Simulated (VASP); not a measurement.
# TaSiAs (P4/nmm) in VASP: a series of runs, part 3 of 3

VASP 6.6.1. The steps go on from the part before.

## Step 5: Single point, LDA

Input file INCAR:

```
SYSTEM = TaSiAs
ADDGRID = .FALSE.
ALGO = Normal
EDIFF = 1E-6
ENCUT = 520
GGA = CA
ISIF = 2
ISMEAR = -1
LASPH = .TRUE.
LCHARG = .FALSE.
LREAL = .FALSE.
LWAVE = .FALSE.
NELM = 100
PREC = Accurate
SIGMA = 0.1
```

Input file KPOINTS:

```
k-points
0
G
  8 8 4
  0 0 0
```

Input file POSCAR:

```
TaSiAs
1.0
    3.4990000000      0.0000000000      0.0000000000
    0.0000000000      3.4990000000      0.0000000000
    0.0000000000      0.0000000000      7.8570000000
Ta As Si
2 2 2
Direct
    0.0137900000      0.4657690000      0.7425910000
    0.5125570000     -0.0016600000      0.2532490000
    0.0000350000      0.5086270000      0.3960180000
    0.4971480000      0.0138390000      0.5994810000
    0.5125960000      0.4637590000     -0.0113870000
   -0.0371990000     -0.0045970000      0.0033620000
```

Potentials or basis: VASP PAW LDA potentials, release 64 (Ta_pv, As, Si).

Command:

```console
$ cat potpaw_LDA.64/Ta_pv/POTCAR potpaw_LDA.64/As/POTCAR potpaw_LDA.64/Si/POTCAR > POTCAR
$ mpirun -np 1 vasp_std > vasp.out
```

OUTCAR:

```text
SYSTEM = TaSiAs
   EDIFF = 1E-6
   ENCUT = 520
   GGA = CA
   ISIF = 2
   ISMEAR = -1
   LASPH = .TRUE.
   LREAL = .FALSE.
   NELM = 100
   PREC = Accurate

 Found    132 irreducible k-points:

 Following reciprocal coordinates:
            Coordinates               Weight
  0.000000  0.000000  0.000000      1.000000
  0.125000  0.000000  0.000000      2.000000
  0.000000  0.125000  0.000000      2.000000
  0.250000  0.000000  0.000000      2.000000
[... 245 lines left out ...]
  -------------------------------------------------------------------------------------
  Total       -1.5373883     -2.5977670     -1.4313774     -1.2227100     -0.2765945     -0.7569454
  in kB      -25.6064582    -43.2679325    -23.8407594    -20.3652348     -4.6069068    -12.6075448
  external PRESSURE =     -30.9050500 kB  Pullay stress =       0.0000000 kB

 VOLUME and BASIS-vectors are now :
 -----------------------------------------------------------------------------
  energy-cutoff  :      520.00
  volume of cell :       96.19
      direct lattice vectors                 reciprocal lattice vectors
     3.499000000  0.000000000  0.000000000     0.285795942  0.000000000  0.000000000
     0.000000000  3.499000000  0.000000000     0.000000000  0.285795942  0.000000000
     0.000000000  0.000000000  7.857000000     0.000000000  0.000000000  0.127275041

 POSITION                                       TOTAL-FORCE (eV/Angst)
 -----------------------------------------------------------------------------------
      0.04825      1.62973      5.83454        -0.574109      1.446691     -0.119999
      1.79344      3.49319      1.98978        -1.038989     -0.095882      0.186996
      0.00012      1.77969      3.11151         0.251387     -0.321817     -0.859769
      1.73952      0.04842      4.71012         0.472362     -1.035925      0.684951
      1.79357      1.62269      7.76753        -1.141020      1.161297      0.632146
      3.36884      3.48292      0.02642         2.030369     -1.154364     -0.524324
 -----------------------------------------------------------------------------------
    total drift:                               -0.000317     -0.000101     -0.000048

  FREE ENERGIE OF THE ION-ELECTRON SYSTEM (eV)
  ---------------------------------------------------
  free  energy   TOTEN  =       -51.4619693044 eV

  energy  without entropy=      -51.4142305587  energy(sigma->0) =      -51.43809993
```

OSZICAR:

```text
N       E                     dE             d eps       ncg     rms          rms(c)
DAV:   1     0.270417539002E+03    0.27042E+03   -0.20364E+04  6336   0.155E+03
DAV:   2    -0.391536899867E+02   -0.30957E+03   -0.30657E+03  7376   0.375E+02
DAV:   3    -0.533827291474E+02   -0.14229E+02   -0.14033E+02  8360   0.675E+01
DAV:   4    -0.536089858974E+02   -0.22626E+00   -0.22500E+00  7888   0.914E+00
DAV:   5    -0.536134761841E+02   -0.44903E-02   -0.44880E-02  8616   0.112E+00    0.230E+01
DAV:   6    -0.516242505732E+02    0.19892E+01   -0.12228E+01  8104   0.169E+01    0.984E+00
DAV:   7    -0.514950558607E+02    0.12919E+00   -0.76121E-01  8024   0.422E+00    0.435E+00
DAV:   8    -0.514642295039E+02    0.30826E-01   -0.95278E-02  8416   0.182E+00    0.467E-01
DAV:   9    -0.514625398633E+02    0.16896E-02   -0.26450E-02  8504   0.795E-01    0.290E-01
DAV:  10    -0.514620262866E+02    0.51358E-03   -0.40699E-03  8360   0.380E-01    0.154E-01
DAV:  11    -0.514619783528E+02    0.47934E-04   -0.54747E-04  7888   0.149E-01    0.363E-02
DAV:  12    -0.514619712161E+02    0.71367E-05   -0.62236E-05  8272   0.456E-02    0.204E-02
DAV:  13    -0.514619693297E+02    0.18864E-05   -0.10181E-05  7872   0.181E-02    0.102E-02
DAV:  14    -0.514619693044E+02    0.25380E-07   -0.12069E-06  6032   0.650E-03
   1 F= -.51461969E+02 E0= -.51438100E+02  d E =-.477387E-01
```

stdout:

```text
POSCAR found type information on POSCAR TaAsSi
 POSCAR found :  3 types and       6 ions
 scaLAPACK will be used
 LDA part: xc-table for (Slater(with rela. corr.)+CA(PZ))
 , standard interpolation
 POSCAR, INCAR and KPOINTS ok, starting setup
 FFT: planning ... GRIDC
 FFT: planning ... GRID_SOFT
 FFT: planning ... GRID
 WAVECAR not read
 entering main loop
```

Run time: 4.2 min. Hardware: 1 thread of Intel Xeon Platinum 8259CL at 2.50GHz (Skylake/Cascade Lake), shared host; peak memory 0.4 GiB.

These settings aren't checked as converged: the numbers below hold their error.

Results:

```yaml
Free_energy: -51.4620 eV
Pressure: -3.1 GPa
Largest_force: 2.394 eV/Å
Band_gap_on_the_k_mesh: none (metal or under the smearing width)
```

## Step 6: Single point, LDA

INCAR: that of step 5 with these lines changed.

```diff
@@ -4,3 +4,3 @@
 EDIFF = 1E-6
-ENCUT = 520
+ENCUT = 340
 GGA = CA
```

Input file KPOINTS:

```
k-points
0
G
  10 10 5
  0 0 0
```

Input file POSCAR:

```
TaSiAs
1.0
    3.4990000000      0.0000000000      0.0000000000
    0.0000000000      3.4990000000      0.0000000000
    0.0000000000      0.0000000000      7.8570000000
Ta As Si
2 2 2
Direct
    0.0000000000      0.5000000000      0.7440000000
    0.5000000000      0.0000000000      0.2560000000
    0.0000000000      0.5000000000      0.3910000000
    0.5000000000      0.0000000000      0.6090000000
    0.5000000000      0.5000000000      0.0000000000
    0.0000000000      0.0000000000      0.0000000000
```

Potentials or basis: VASP PAW LDA potentials, release 64 (Ta_pv, As, Si).

Command:

```console
$ cat potpaw_LDA.64/Ta_pv/POTCAR potpaw_LDA.64/As/POTCAR potpaw_LDA.64/Si/POTCAR > POTCAR
$ mpirun -np 1 vasp_std > vasp.out
```

Wall time 52 s (1 thread of Intel Xeon Platinum 8259CL at 2.50GHz (Skylake/Cascade Lake), shared host); peak memory 0.2 GiB.

These settings aren't checked as converged: the numbers below hold their error.

Results:

- Free energy: -51.9174 eV
- Pressure: -5.2 GPa
- Largest force: 0.197 eV/Å
- Band gap on the k mesh: none (metal or under the smearing width)
